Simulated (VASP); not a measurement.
# MnZn3 (Pm-3m) in VASP: single point with PBEsol

Aim: the single point of MnZn3 with PBEsol.

Program: VASP 6.6.1. These are calculated values, not measurements. Logs are shortened: lines on timing, memory, paths and dates and some standing lists are left out, and cuts for length are marked.

### 1 The cell of the first run

Symmetry: Pm-3m, No. 221, cubic system. Conventional cell: a = 3.860 Å, b = 3.860 Å, c = 3.860 Å, α = 90.00°, β = 90.00°, γ = 90.00°. Within 3.6 Å of Mn (site symmetry m-3m) lie 12 Zn at 2.73 Å. Zn (site symmetry 4/mmm) has 4 Mn at 2.73 Å and 8 Zn at 2.73 Å within 3.6 Å.

### 2 Single point, PBEsol, collinear spin, ferromagnetic start

INCAR reads:

```
ALGO     = Normal         # electronic algorithm
EDIFF    = 1E-6           # SCF threshold, eV
ENCUT    = 500            # plane-wave cutoff, eV
GGA      = PS             # functional
GGA_COMPAT= False        
ISIF     = 2              # what is computed and relaxed
ISMEAR   = 0              # smearing method
ISPIN    = 2              # spin polarisation
LASPH    = True           # aspherical terms in the spheres
LCHARG   = False          # write CHGCAR
LMAXMIX  = 4              # l up to which the mixer works
LORBIT   = 11             # projections on sites
LREAL    = False          # projectors in reciprocal space
LWAVE    = False          # write WAVECAR
MAGMOM   = 0.5 0 0 0      # initial moments
NBANDS   = 36             # bands
NELM     = 200            # most SCF steps
PREC     = Accurate       # precision mode
SIGMA    = 0.05           # smearing width, eV
```

KPOINTS reads:

```
k-points
0
Gamma
  10 10 10
```

POSCAR reads:

```
MnZn3
1.0
    3.8600009844      0.0000000000      0.0000000000
    0.0000000000      3.8600009844      0.0000000000
    0.0000000000      0.0000000000      3.8600009844
Mn Zn
1 3
Direct
    0.0000000000      0.0000000000      0.0000000000
    0.0000000000      0.5000000000      0.5000000000
    0.5000000000      0.0000000000      0.5000000000
    0.5000000000      0.5000000000      0.0000000000
```

Potentials or basis: VASP PAW PBE potentials, release 64 (Mn_pv, Zn).

Command:

```sh
$ cat potpaw_PBE.64/Mn_pv/POTCAR potpaw_PBE.64/Zn/POTCAR > POTCAR
$ mpirun -np 1 vasp_std > vasp.out
```

OUTCAR:

```text
EDIFF = 1E-6
   ENCUT = 500
   GGA = PS
   ISIF = 2
   ISMEAR = 0
   ISPIN = 2
   LASPH = True
   LORBIT = 11
   LREAL = False
   NELM = 200
   PREC = Accurate

 ion  position               nearest neighbor table
   1  0.000  0.000  0.000-   2 2.73   3 2.73   4 2.73   2 2.73   3 2.73   2 2.73   4 2.73   2 2.73
                             3 2.73   4 2.73   3 2.73   4 2.73
   2  0.000  0.500  0.500-   1 2.73   3 2.73   4 2.73   1 2.73   4 2.73   1 2.73   3 2.73   1 2.73
                             3 2.73   4 2.73   4 2.73   3 2.73
   3  0.500  0.000  0.500-   1 2.73   2 2.73   4 2.73   1 2.73   4 2.73   2 2.73   4 2.73   4 2.73
                             1 2.73   2 2.73   1 2.73   2 2.73
   4  0.500  0.500  0.000-   1 2.73   2 2.73   3 2.73   2 2.73   3 2.73   1 2.73   3 2.73   3 2.73
                             1 2.73   2 2.73   2 2.73   1 2.73

  LATTYP: Found a simple cubic cell.
 ALAT       =     3.8600009844

  Lattice vectors:

 A1 = (   3.8600009844,   0.0000000000,   0.0000000000)
 A2 = (   0.0000000000,   3.8600009844,   0.0000000000)
 A3 = (   0.0000000000,   0.0000000000,   3.8600009844)

Analysis of symmetry for initial positions (statically):
=====================================================================
 Subroutine PRICEL returns:
 Original cell was already a primitive cell.

 Routine SETGRP: Setting up the symmetry group for a
 simple cubic supercell.

 Subroutine GETGRP returns: Found 48 space group operations
 (whereof 48 operations were pure point group operations)
 out of a pool of 48 trial point group operations.

The static configuration has the point symmetry O_h .

Analysis of symmetry for dynamics (positions and initial velocities):
=====================================================================
 Subroutine PRICEL returns:
 Original cell was already a primitive cell.

 Routine SETGRP: Setting up the symmetry group for a
 simple cubic supercell.

 Subroutine GETGRP returns: Found 48 space group operations
 (whereof 48 operations were pure point group operations)
 out of a pool of 48 trial point group operations.

The dynamic configuration has the point symmetry O_h .

Analysis of structural, dynamic, and magnetic symmetry:
=====================================================================
 Subroutine PRICEL returns:
 Original cell was already a primitive cell.

 Routine SETGRP: Setting up the symmetry group for a
 simple cubic supercell.

 Subroutine GETGRP returns: Found 48 space group operations
 (whereof 48 operations were pure point group operations)
 out of a pool of 48 trial point group operations.

The overall configuration has the point symmetry O_h .

 Subroutine INISYM returns: Found 48 space group operations
 (whereof 48 operations are pure point group operations),
 and found     1 'primitive' translations

----------------------------------------------------------------------------------------

                                     Primitive cell

  volume of cell :      57.5125

  direct lattice vectors                    reciprocal lattice vectors
     3.860000984  0.000000000  0.000000000     0.259067291  0.000000000  0.000000000
     0.000000000  3.860000984  0.000000000     0.000000000  0.259067291  0.000000000
     0.000000000  0.000000000  3.860000984     0.000000000  0.000000000  0.259067291

  length of vectors
     3.860000984  3.860000984  3.860000984     0.259067291  0.259067291  0.259067291

  position of ions in fractional coordinates (direct lattice)
     0.000000000  0.000000000  0.000000000
     0.000000000  0.500000000  0.500000000
     0.500000000  0.000000000  0.500000000
     0.500000000  0.500000000  0.000000000

  ion indices of the primitive-cell ions
   primitive index   ion index
                 1           1
                 2           2
                 3           3
                 4           4

----------------------------------------------------------------------------------------

 KPOINTS: k-points

Automatic generation of k-mesh.
 Grid dimensions read from file:
 generate k-points for:   10   10   10

 Generating k-lattice:

  Cartesian coordinates                     Fractional coordinates (reciprocal lattice)
     0.025906729  0.000000000  0.000000000     0.100000000  0.000000000  0.000000000
     0.000000000  0.025906729  0.000000000     0.000000000  0.100000000  0.000000000
     0.000000000  0.000000000  0.025906729     0.000000000  0.000000000  0.100000000

  Length of vectors
     0.025906729  0.025906729  0.025906729

  Shift w.r.t. Gamma in fractional coordinates (k-lattice)
     0.000000000  0.000000000  0.000000000

 Subroutine IBZKPT returns following result:
 ===========================================

 Found     56 irreducible k-points:

 Following reciprocal coordinates:
            Coordinates               Weight
  0.000000  0.000000  0.000000      1.000000
  0.100000  0.000000  0.000000      6.000000
  0.200000  0.000000  0.000000      6.000000
  0.300000  0.000000  0.000000      6.000000
  0.400000  0.000000  0.000000      6.000000
  0.500000  0.000000  0.000000      3.000000
[... 16 lines left out ...]
  0.200000  0.100000  0.100000     24.000000
  0.300000  0.100000  0.100000     24.000000
 [... further k-points ...]
   k-points           NKPTS =     56   k-points in BZ     NKDIM =     56   number of bands    NBANDS=     36
   number of dos      NEDOS =    301   number of ions     NIONS =      4
   total plane-waves  NPLWV =  21952
   dimension x,y,z NGX =    28 NGY =   28 NGZ =   28
   dimension x,y,z NGXF=    56 NGYF=   56 NGZF=   56
   ions per type =               1   3
   NGX,Y,Z   is equivalent  to a cutoff of  12.06, 12.06, 12.06 a.u.
   NGXF,Y,Z  is equivalent  to a cutoff of  24.12, 24.12, 24.12 a.u.
 SYSTEM =  unknown system
   PREC   = accura    normal or accurate (medium, high low for compatibility)
   ISTART =      0    job   : 0-new  1-cont  2-samecut
   ICHARG =      2    charge: 1-file 2-atom 10-const
   ISPIN  =      2    spin polarized calculation?
   LNONCOLLINEAR =      F non collinear calculations
   LSORBIT =      F    spin-orbit coupling
   LASPH  =      T    aspherical Exc in radial PAW
   ENCUT  =  500.0 eV  36.75 Ry    6.06 a.u.   7.04  7.04  7.04*2*pi/ulx,y,z
   NELM   =    200;   NELMIN=  2; NELMDL= -5     # of ELM steps
   EDIFF  = 0.1E-05   stopping-criterion for ELM
   LREAL  =      F    real-space projection
   EDIFFG = 0.1E-04   stopping-criterion for IOM
   NSW    =      0    number of steps for IOM
   IBRION =     -1    ionic relax: 0-MD 1-quasi-New 2-CG
   NFREE  =      0    steps in history (QN), initial steepest desc. (CG)
   ISIF   =      2    stress and relaxation
   ISYM   =      2    0-nonsym 1-usesym 2-fastsym
   POTIM  = 0.5000    time-step for ionic-motion
   TEBEG  =    0.0;   TEEND  =   0.0 temperature during run
   PSTRESS=    0.0 pullay stress
   NELECT =      49.0000    total number of electrons
   NUPDOWN=      -1.0000    fix difference up-down
   EMIN   =  10.00;   EMAX   =-10.00  energy-range for DOS
   EFERMI =   0.00;   METHOD = LEGACY
   ISMEAR =     0;   SIGMA  =   0.05  broadening in eV -4-tet -1-fermi 0-gaus
   EFERMI_NEDOS =   21; number of points for ismear=-14 and -15
   IALGO  =     38    algorithm
   IMIX   =      4    mixing-type and parameters
     AMIX     =   0.40;   BMIX     =  1.00
     AMIX_MAG =   1.60;   BMIX_MAG =  1.00
  volume/ion in A,a.u.               =      14.38        97.03
  Fermi-wavevector in a.u.,A,eV,Ry     =   1.551980  2.932817 32.771561  2.408642
  Thomas-Fermi vector in A             =   2.656421
   LORBIT       =     11    0 simple, 1 ext, 2 COOP (PROOUT), +10 PAW based schemes
   GGA     = PS    functional components
   LHFCALC =     F    Hartree Fock is set to
   AEXX    =    0.0000 exact exchange contribution
   IVDW    =     0    specifies the selected vdW correction
   LEPSILON=     F    determine dielectric tensor
   LRPA    =     F    only Hartree local field effects (RPA)
 spin polarized calculation
 Gauss-broadening in eV      SIGMA  =   0.05
  energy-cutoff  :      500.00
  volume of cell :       57.51
 maximum number of plane-waves:      1492
   NGX = 15   NGY = 15   NGZ = 15

 number of electron      48.9999838 magnetization       2.7613032

 Free energy of the ion-electron system (eV)
  ---------------------------------------------------
  ext. energy  EPLUGINS =         0.00000000
  ---------------------------------------------------
  free energy    TOTEN  =       -14.35818022 eV

  energy without entropy =      -14.35490609  energy(sigma->0) =      -14.35654316

 E-fermi :   3.9848     XC(G=0): -12.1009

 val. band max:        3.9809131026   @ k =   0.2000   0.2000   0.0000
 cond. band min:       3.9887197265   @ k =   0.5000   0.4000   0.1000
 fundamental gap:      0.0078066239
 Fermi energy:         3.9847923044

 spin component 1

 k-point     1 :       0.0000    0.0000    0.0000
  band No.  band energies     occupation
      1     -45.0653      1.00000
      2     -45.0653      1.00000
      3     -45.0653      1.00000
      4      -5.8303      1.00000
      5      -4.0063      1.00000
      6      -3.7629      1.00000
[... 28 lines left out ...]
     35      14.5651      0.00000
     36      14.5651      0.00000

 k-point     2 :       0.1000    0.0000    0.0000
  band No.  band energies     occupation
      1     -45.0656      1.00000
      2     -45.0653      1.00000
      3     -45.0653      1.00000
      4      -5.7256      1.00000
      5      -3.9805      1.00000
      6      -3.7511      1.00000
[... 28 lines left out ...]
     35      14.2973      0.00000
     36      14.2973      0.00000
[... 817 lines left out ...]
     35      14.3196      0.00000
     36      14.8590      0.00000

 k-point    24 :       0.3000    0.1000    0.1000
  band No.  band energies     occupation
      1     -45.0670      1.00000
      2     -45.0655      1.00000
      3     -45.0655      1.00000
      4      -4.7468      1.00000
      5      -3.7531      1.00000
      6      -3.6483      1.00000
[... 28 lines left out ...]
     35      13.4714      0.00000
     36      15.4068      0.00000

 [... further k-points ...]

 spin component 2

 k-point     1 :       0.0000    0.0000    0.0000
  band No.  band energies     occupation
      1     -41.9146      1.00000
      2     -41.9146      1.00000
      3     -41.9146      1.00000
      4      -5.8376      1.00000
      5      -3.9979      1.00000
      6      -3.7795      1.00000
[... 28 lines left out ...]
     35      14.9084      0.00000
     36      14.9084      0.00000

 k-point     2 :       0.1000    0.0000    0.0000
  band No.  band energies     occupation
      1     -41.9149      1.00000
      2     -41.9146      1.00000
      3     -41.9146      1.00000
      4      -5.7336      1.00000
      5      -3.9721      1.00000
      6      -3.7689      1.00000
[... 28 lines left out ...]
     35      14.5740      0.00000
     36      14.5740      0.00000
[... 817 lines left out ...]
     35      14.5983      0.00000
     36      15.0699      0.00000

 k-point    24 :       0.3000    0.1000    0.1000
  band No.  band energies     occupation
      1     -41.9168      1.00000
      2     -41.9149      1.00000
      3     -41.9148      1.00000
      4      -4.7659      1.00000
      5      -3.7441      1.00000
      6      -3.6750      1.00000
[... 28 lines left out ...]
     35      13.7573      0.00000
     36      15.5511      0.00000

 [... further k-points ...]

------------------------ aborting loop because EDIFF is reached ----------------------------------------

  FORCE on cell =-STRESS in cart. coord.  units (eV):
  Direction    XX          YY          ZZ          XY          YZ          ZX
  --------------------------------------------------------------------------------------
  -------------------------------------------------------------------------------------
  Total       -3.0402524     -3.0402524     -3.0402524     -0.0000000     -0.0000000      0.0000000
  in kB      -84.6950395    -84.6950395    -84.6950395     -0.0000000     -0.0000000      0.0000000
  external PRESSURE =     -84.6950395 kB  Pullay stress =       0.0000000 kB

 VOLUME and BASIS-vectors are now :
 -----------------------------------------------------------------------------
  energy-cutoff  :      500.00
  volume of cell :       57.51
      direct lattice vectors                 reciprocal lattice vectors
     3.860000984  0.000000000  0.000000000     0.259067291  0.000000000  0.000000000
     0.000000000  3.860000984  0.000000000     0.000000000  0.259067291  0.000000000
     0.000000000  0.000000000  3.860000984     0.000000000  0.000000000  0.259067291

 POSITION                                       TOTAL-FORCE (eV/Angst)
 -----------------------------------------------------------------------------------
      0.00000      0.00000      0.00000         0.000000      0.000000      0.000000
      0.00000      1.93000      1.93000         0.000000      0.000000      0.000000
      1.93000      0.00000      1.93000         0.000000      0.000000      0.000000
      1.93000      1.93000      0.00000         0.000000      0.000000      0.000000
 -----------------------------------------------------------------------------------
    total drift:                                0.000000      0.000000      0.000000

  FREE ENERGIE OF THE ION-ELECTRON SYSTEM (eV)
  ---------------------------------------------------
  free  energy   TOTEN  =       -14.3581802207 eV

  energy  without entropy=      -14.3549060899  energy(sigma->0) =      -14.35654316

 total charge

# of ion       s       p       d       tot
------------------------------------------
    1        0.264   6.205   5.072  11.541
    2        0.599   0.496   9.719  10.815
    3        0.599   0.496   9.719  10.815
    4        0.599   0.496   9.719  10.815
--------------------------------------------------
tot          2.062   7.694  34.228  43.984

 magnetization (x)

# of ion       s       p       d       tot
------------------------------------------
    1        0.031   0.007   2.983   3.022
    2       -0.036  -0.043   0.004  -0.075
    3       -0.036  -0.043   0.004  -0.075
    4       -0.036  -0.043   0.004  -0.075
--------------------------------------------------
tot         -0.077  -0.121   2.995   2.796
```

It took 2.3 min on 1 thread of Intel Xeon (Emerald Rapids), shared host; peak memory 0.28 GiB.

What came out:

```
Free energy                                           : -14.3582 eV
Pressure                                              : -8.5 GPa
Net moment                                            : 2.76 μB per cell
Site moments                                          : Mn +3.02; Zn -0.07 μB
Valence electrons inside the program's atomic spheres : Mn 11.54; Zn 10.81
```

Levels at points of the mesh, in eV from the Fermi level:
Spin up:
| k point | band 22 | band 23 | band 24 | band 25 | band 26 | band 27 | band 28 | band 29 | band 30 | band 31 |
| --- | --- | --- | --- | --- | --- | --- | --- | --- | --- | --- |
| (0.00, 0.00, 0.00) | -1.44 | -1.44 | -1.44 | -0.13 | -0.13 | -0.13 | 3.72 | 3.72 | 4.45 | 9.15 |
| (0.50, 0.00, 0.00) | -2.24 | -2.24 | -1.54 | -1.46 | 3.71 | 3.71 | 3.77 | 3.77 | 3.92 | 5.15 |
| (0.50, 0.50, 0.00) | -3.89 | -2.02 | -2.02 | -1.58 | -0.92 | -0.54 | 5.70 | 6.86 | 6.90 | 6.90 |
| (0.50, 0.50, 0.50) | -2.70 | -1.97 | -1.97 | -1.97 | -1.46 | -1.46 | 1.18 | 1.18 | 1.18 | 2.04 |
Spin down:
```csv
k point,band 19,band 20,band 21,band 22,band 23,band 24,band 25,band 26,band 27,band 28
"(0.00, 0.00, 0.00)",-6.46,-0.53,-0.53,-0.14,-0.14,-0.14,1.12,1.12,1.12,4.77
"(0.50, 0.00, 0.00)",-6.48,-6.46,-0.38,-0.38,-0.19,1.11,1.31,3.77,3.85,3.85
"(0.50, 0.50, 0.00)",-5.43,-3.92,-3.92,-3.39,0.17,0.17,1.38,1.59,1.73,5.57
"(0.50, 0.50, 0.50)",-2.79,-2.30,-2.30,-2.30,-1.94,-1.94,-1.94,1.53,1.53,2.85
```

Caveat: the cell stands under tension; the PAW data sets were made with another functional, which shifts forces and pressure a little.
